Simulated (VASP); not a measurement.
A run of VASP 6.6.1:

The input INCAR:

```
SYSTEM = YTe
  PREC = Accurate
  ENCUT = 500
  EDIFF = 1E-6
  ISMEAR = 0
  SIGMA = 0.02
  LREAL = .FALSE.
  LASPH = .TRUE.
  NELM = 100
  ALGO = Normal
  ISIF = 2
  LWAVE = .FALSE.
  LCHARG = .FALSE.
  GGA = PE
```

File KPOINTS:

```
regular mesh
0
G
  4 4 3
  0 0 0
```

File POSCAR:

```
YTe
1.0
    4.1090938522      0.0000000000      0.0000000000
   -2.0545469261      3.5585796626      0.0000000000
    0.0000000000      0.0000000000      4.0616660100
Te Y
1 1
Direct
    0.3333333333      0.6666666667      0.5000000000
    0.0000000000      0.0000000000      0.0000000000
```

Potentials or basis: VASP PAW PBE potentials, release 64 (Te_GW, Y_sv_GW).

Run with:

```sh
$ cat potpaw_PBE.64/Te_GW/POTCAR potpaw_PBE.64/Y_sv_GW/POTCAR > POTCAR
$ mpirun -np 1 vasp_std > vasp.out
```

Hardware: 1 thread of Intel(R) Xeon(R) Platinum 8488C (Sapphire Rapids) (shared host).

Task: Estimate the wall time of this run.

Result: It took 16 s on 1 thread of Intel(R) Xeon(R) Platinum 8488C (Sapphire Rapids), on a shared host, peak memory 0.17 GiB. Counts: scf iterations 20, k points 8.
